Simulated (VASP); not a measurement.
# KBr (Pm-3m) in VASP: single point with LDA

Aim: the single point of KBr with LDA.

All numbers are computed with VASP 6.6.1; they aren't measurements. Logs are shortened: lines on timing, memory, paths and dates and some standing lists are left out, and cuts for length are marked.

## Step 1: The cell of the first run

The structure is cubic, space group Pm-3m (No. 221). Conventional cell: a = 3.848 Å, b = 3.848 Å, c = 3.848 Å, α = 90.00°, β = 90.00°, γ = 90.00°. Around K (site symmetry m-3m) lie 8 Br at 3.33 Å. Br (site symmetry m-3m) has 8 K at 3.33 Å as nearest neighbours.

Measurements of this composition are mostly on another form, of space group No. 225.

## Step 2: Single point, LDA (strain hydro of +0.005)

The input, INCAR:

```
SYSTEM = KBr
PREC = Accurate
ENCUT = 520
EDIFF = 1E-6
ISMEAR = 0
SIGMA = 0.01
LREAL = .FALSE.
LASPH = .TRUE.
NELM = 100
ALGO = Normal
ISIF = 2
LWAVE = .FALSE.
LCHARG = .TRUE.
LELF = .TRUE.
LVHAR = .TRUE.
NBANDS = 15
```

The input, KPOINTS:

```
Automatic mesh
0
G
  6 6 6
  0 0 0
```

The input, POSCAR:

```
KBr
1.0
    3.8475386111      0.0000000000      0.0000000000
    0.0000000000      3.8475386111      0.0000000000
    0.0000000000      0.0000000000      3.8475386111
K Br
1 1
Direct
    0.0000000000      0.0000000000      0.0000000000
    0.5000000000      0.5000000000      0.5000000000
```

Potentials or basis: VASP PAW LDA potentials, release 64 (K_sv, Br).

Launch:

```bash
> cat potpaw_LDA.64/K_sv/POTCAR potpaw_LDA.64/Br/POTCAR > POTCAR
> mpirun -np 1 vasp_std > vasp.out
```

OUTCAR:

```text
SYSTEM = KBr
   PREC = Accurate
   ENCUT = 520
   EDIFF = 1E-6
   ISMEAR = 0
   LREAL = .FALSE.
   LASPH = .TRUE.
   NELM = 100
   ISIF = 2

 ion  position               nearest neighbor table
   1  0.000  0.000  0.000-
   2  0.500  0.500  0.500-

  LATTYP: Found a simple cubic cell.
 ALAT       =     3.8475386111

  Lattice vectors:

 A1 = (   3.8475386111,   0.0000000000,   0.0000000000)
 A2 = (   0.0000000000,   3.8475386111,   0.0000000000)
 A3 = (   0.0000000000,   0.0000000000,   3.8475386111)

Analysis of symmetry for initial positions (statically):
=====================================================================
 Subroutine PRICEL returns:
 Original cell was already a primitive cell.

 Routine SETGRP: Setting up the symmetry group for a
 simple cubic supercell.

 Subroutine GETGRP returns: Found 48 space group operations
 (whereof 48 operations were pure point group operations)
 out of a pool of 48 trial point group operations.

The static configuration has the point symmetry O_h .

Analysis of symmetry for dynamics (positions and initial velocities):
=====================================================================
 Subroutine PRICEL returns:
 Original cell was already a primitive cell.

 Routine SETGRP: Setting up the symmetry group for a
 simple cubic supercell.

 Subroutine GETGRP returns: Found 48 space group operations
 (whereof 48 operations were pure point group operations)
 out of a pool of 48 trial point group operations.

The dynamic configuration has the point symmetry O_h .

 Subroutine INISYM returns: Found 48 space group operations
 (whereof 48 operations are pure point group operations),
 and found     1 'primitive' translations

----------------------------------------------------------------------------------------

                                     Primitive cell

  volume of cell :      56.9572

  direct lattice vectors                    reciprocal lattice vectors
     3.847538611  0.000000000  0.000000000     0.259906424  0.000000000  0.000000000
     0.000000000  3.847538611  0.000000000     0.000000000  0.259906424  0.000000000
     0.000000000  0.000000000  3.847538611     0.000000000  0.000000000  0.259906424

  length of vectors
     3.847538611  3.847538611  3.847538611     0.259906424  0.259906424  0.259906424

  position of ions in fractional coordinates (direct lattice)
     0.000000000  0.000000000  0.000000000
     0.500000000  0.500000000  0.500000000

  ion indices of the primitive-cell ions
   primitive index   ion index
                 1           1
                 2           2

----------------------------------------------------------------------------------------

 KPOINTS: Automatic mesh

Automatic generation of k-mesh.
 Grid dimensions read from file:
 generate k-points for:    6    6    6

 Generating k-lattice:

  Cartesian coordinates                     Fractional coordinates (reciprocal lattice)
     0.043317737  0.000000000  0.000000000     0.166666667  0.000000000  0.000000000
     0.000000000  0.043317737  0.000000000     0.000000000  0.166666667  0.000000000
     0.000000000  0.000000000  0.043317737     0.000000000  0.000000000  0.166666667

  Length of vectors
     0.043317737  0.043317737  0.043317737

  Shift w.r.t. Gamma in fractional coordinates (k-lattice)
     0.000000000  0.000000000  0.000000000

 Subroutine IBZKPT returns following result:
 ===========================================

 Found     20 irreducible k-points:

 Following reciprocal coordinates:
            Coordinates               Weight
  0.000000  0.000000  0.000000      1.000000
  0.166667  0.000000  0.000000      6.000000
  0.333333  0.000000  0.000000      6.000000
  0.500000  0.000000  0.000000      3.000000
  0.166667  0.166667  0.000000     12.000000
  0.333333  0.166667  0.000000     24.000000
[... 12 lines left out ...]
  0.500000  0.500000  0.333333      6.000000
  0.500000  0.500000  0.500000      1.000000
   k-points           NKPTS =     20   k-points in BZ     NKDIM =     20   number of bands    NBANDS=     15
   number of dos      NEDOS =    301   number of ions     NIONS =      2
   total plane-waves  NPLWV =  27000
   dimension x,y,z NGX =    30 NGY =   30 NGZ =   30
   dimension x,y,z NGXF=    60 NGYF=   60 NGZF=   60
   ions per type =               1   1
   NGX,Y,Z   is equivalent  to a cutoff of  12.96, 12.96, 12.96 a.u.
   NGXF,Y,Z  is equivalent  to a cutoff of  25.93, 25.93, 25.93 a.u.
 SYSTEM =  KBr
   PREC   = accura    normal or accurate (medium, high low for compatibility)
   ISTART =      0    job   : 0-new  1-cont  2-samecut
   ICHARG =      2    charge: 1-file 2-atom 10-const
   ISPIN  =      1    spin polarized calculation?
   LNONCOLLINEAR =      F non collinear calculations
   LSORBIT =      F    spin-orbit coupling
   LASPH  =      T    aspherical Exc in radial PAW
   ENCUT  =  520.0 eV  38.22 Ry    6.18 a.u.   7.15  7.15  7.15*2*pi/ulx,y,z
   NELM   =    100;   NELMIN=  2; NELMDL= -5     # of ELM steps
   EDIFF  = 0.1E-05   stopping-criterion for ELM
   LREAL  =      F    real-space projection
   EDIFFG = 0.1E-04   stopping-criterion for IOM
   NSW    =      0    number of steps for IOM
   IBRION =     -1    ionic relax: 0-MD 1-quasi-New 2-CG
   NFREE  =      0    steps in history (QN), initial steepest desc. (CG)
   ISIF   =      2    stress and relaxation
   ISYM   =      2    0-nonsym 1-usesym 2-fastsym
   POTIM  = 0.5000    time-step for ionic-motion
   TEBEG  =    0.0;   TEEND  =   0.0 temperature during run
   PSTRESS=    0.0 pullay stress
   NELECT =      16.0000    total number of electrons
   NUPDOWN=      -1.0000    fix difference up-down
   EMIN   =  10.00;   EMAX   =-10.00  energy-range for DOS
   EFERMI =   0.00;   METHOD = LEGACY
   ISMEAR =     0;   SIGMA  =   0.01  broadening in eV -4-tet -1-fermi 0-gaus
   EFERMI_NEDOS =   21; number of points for ismear=-14 and -15
   IALGO  =     38    algorithm
   IMIX   =      4    mixing-type and parameters
     AMIX     =   0.40;   BMIX     =  1.00
     AMIX_MAG =   1.60;   BMIX_MAG =  1.00
  volume/ion in A,a.u.               =      28.48       192.18
  Fermi-wavevector in a.u.,A,eV,Ry     =   1.072174  2.026115 15.640667  1.149557
  Thomas-Fermi vector in A             =   2.207936
   LORBIT       =      0    0 simple, 1 ext, 2 COOP (PROOUT), +10 PAW based schemes
   GGA     = CA    functional components
   LHFCALC =     F    Hartree Fock is set to
   AEXX    =    0.0000 exact exchange contribution
   IVDW    =     0    specifies the selected vdW correction
   LEPSILON=     F    determine dielectric tensor
   LRPA    =     F    only Hartree local field effects (RPA)
 non-spin polarized calculation
 Gauss-broadening in eV      SIGMA  =   0.01
  energy-cutoff  :      520.00
  volume of cell :       56.96
 maximum number of plane-waves:      1568
 NGX is ok and might be reduce to    30
   NGX = 15   NGY = 15   NGZ = 15

 number of electron      16.0000005 magnetization

 Free energy of the ion-electron system (eV)
  ---------------------------------------------------
  ext. energy  EPLUGINS =         0.00000000
  ---------------------------------------------------
  free energy    TOTEN  =        -6.77620324 eV

  energy without entropy =       -6.77620324  energy(sigma->0) =       -6.77620324

 E-fermi :   0.0419     XC(G=0):  -8.9508

 val. band max:       -0.0988759255   @ k =   0.5000   0.5000   0.0000
 cond. band min:       3.8824570376   @ k =   0.0000   0.0000   0.0000
 fundamental gap:      3.9813329631
 Fermi energy:         0.0419148053

 k-point     1 :       0.0000    0.0000    0.0000
  band No.  band energies     occupation
      1     -28.2135      2.00000
      2     -13.2495      2.00000
      3     -11.8580      2.00000
      4     -11.8580      2.00000
      5     -11.8580      2.00000
      6      -0.4177      2.00000
      7      -0.4177      2.00000
      8      -0.4177      2.00000
      9       3.8825      0.00000
     10       5.2407      0.00000
     11       5.2407      0.00000
     12       9.6998      0.00000
     13       9.6998      0.00000
     14       9.6998      0.00000
     15      12.6426      0.00000

 k-point     2 :       0.1667    0.0000    0.0000
  band No.  band energies     occupation
      1     -28.2080      2.00000
      2     -13.2913      2.00000
      3     -11.8487      2.00000
      4     -11.8487      2.00000
      5     -11.8124      2.00000
      6      -1.1464      2.00000
      7      -0.4208      2.00000
      8      -0.4208      2.00000
      9       4.5900      0.00000
     10       5.4782      0.00000
     11       6.0005      0.00000
     12       9.6155      0.00000
     13       9.6155      0.00000
     14       9.8336      0.00000
     15      11.4770      0.00000

 k-point     3 :       0.3333    0.0000    0.0000
  band No.  band energies     occupation
      1     -28.1971      2.00000
      2     -13.3780      2.00000
      3     -11.8300      2.00000
      4     -11.8300      2.00000
      5     -11.7093      2.00000
      6      -2.1927      2.00000
      7      -0.4289      2.00000
      8      -0.4289      2.00000
      9       5.8297      0.00000
     10       6.1424      0.00000
     11       7.5053      0.00000
     12       9.6270      0.00000
     13       9.6270      0.00000
     14       9.6532      0.00000
     15      10.1449      0.00000

 k-point     4 :       0.5000    0.0000    0.0000
  band No.  band energies     occupation
      1     -28.1917      2.00000
      2     -13.4226      2.00000
      3     -11.8206      2.00000
      4     -11.8206      2.00000
      5     -11.6520      2.00000
      6      -2.6175      2.00000
      7      -0.4338      2.00000
      8      -0.4338      2.00000
      9       6.6501      0.00000
     10       6.7527      0.00000
     11       8.0745      0.00000
     12       8.6095      0.00000
     13       9.8222      0.00000
     14       9.8222      0.00000
     15      10.3321      0.00000
[... 235 lines left out ...]
 k-point    18 :       0.5000    0.3333    0.3333
  band No.  band energies     occupation
      1     -28.1627      2.00000
      2     -12.8374      2.00000
      3     -12.0180      2.00000
      4     -12.0049      2.00000
      5     -11.9875      2.00000
      6      -1.9710      2.00000
      7      -1.6726      2.00000
      8      -1.5112      2.00000
      9       6.4682      0.00000
     10       7.0699      0.00000
     11       7.4587      0.00000
     12       9.1078      0.00000
     13       9.4731      0.00000
     14       9.7959      0.00000
     15      11.5515      0.00000

 k-point    19 :       0.5000    0.5000    0.3333
  band No.  band energies     occupation
      1     -28.1579      2.00000
      2     -12.7417      2.00000
      3     -12.0593      2.00000
      4     -12.0593      2.00000
      5     -11.9815      2.00000
      6      -1.9519      2.00000
      7      -1.9519      2.00000
      8      -1.6122      2.00000
      9       6.4687      0.00000
     10       7.4108      0.00000
     11       7.4108      0.00000
     12       8.9485      0.00000
     13      10.0216      0.00000
     14      10.0216      0.00000
     15      11.5035      0.00000

 k-point    20 :       0.5000    0.5000    0.5000
  band No.  band energies     occupation
      1     -28.1533      2.00000
      2     -12.6914      2.00000
      3     -12.0421      2.00000
      4     -12.0421      2.00000
      5     -12.0421      2.00000
      6      -1.9951      2.00000
      7      -1.9951      2.00000
      8      -1.9951      2.00000
      9       7.3409      0.00000
     10       7.3409      0.00000
     11       7.3409      0.00000
     12       9.7346      0.00000
     13       9.7346      0.00000
     14       9.7346      0.00000
     15      11.5343      0.00000

------------------------ aborting loop because EDIFF is reached ----------------------------------------

  FORCE on cell =-STRESS in cart. coord.  units (eV):
  Direction    XX          YY          ZZ          XY          YZ          ZX
  --------------------------------------------------------------------------------------
  -------------------------------------------------------------------------------------
  Total       -0.0874601     -0.0874601     -0.0874601     -0.0000000     -0.0000000     -0.0000000
  in kB       -2.4602070     -2.4602070     -2.4602070     -0.0000000     -0.0000000     -0.0000000
  external PRESSURE =      -2.4602070 kB  Pullay stress =       0.0000000 kB

 VOLUME and BASIS-vectors are now :
 -----------------------------------------------------------------------------
  energy-cutoff  :      520.00
  volume of cell :       56.96
      direct lattice vectors                 reciprocal lattice vectors
     3.847538611  0.000000000  0.000000000     0.259906424  0.000000000  0.000000000
     0.000000000  3.847538611  0.000000000     0.000000000  0.259906424  0.000000000
     0.000000000  0.000000000  3.847538611     0.000000000  0.000000000  0.259906424

 POSITION                                       TOTAL-FORCE (eV/Angst)
 -----------------------------------------------------------------------------------
      0.00000      0.00000      0.00000         0.000000      0.000000      0.000000
      1.92377      1.92377      1.92377         0.000000      0.000000      0.000000
 -----------------------------------------------------------------------------------
    total drift:                                0.000000      0.000000     -0.000000

  FREE ENERGIE OF THE ION-ELECTRON SYSTEM (eV)
  ---------------------------------------------------
  free  energy   TOTEN  =        -6.7762032417 eV

  energy  without entropy=       -6.7762032417  energy(sigma->0) =       -6.77620324
```

Wall time 27 s (1 thread of AMD EPYC 7R43 (Zen 3), shared host); peak memory 0.12 GiB.

What came out:

```
Free energy            : -6.7762 eV
Pressure               : -0.2 GPa
Band gap on the k mesh : 3.98 eV, indirect (least direct gap 4.30 eV)
```

A k mesh can miss the band edges.
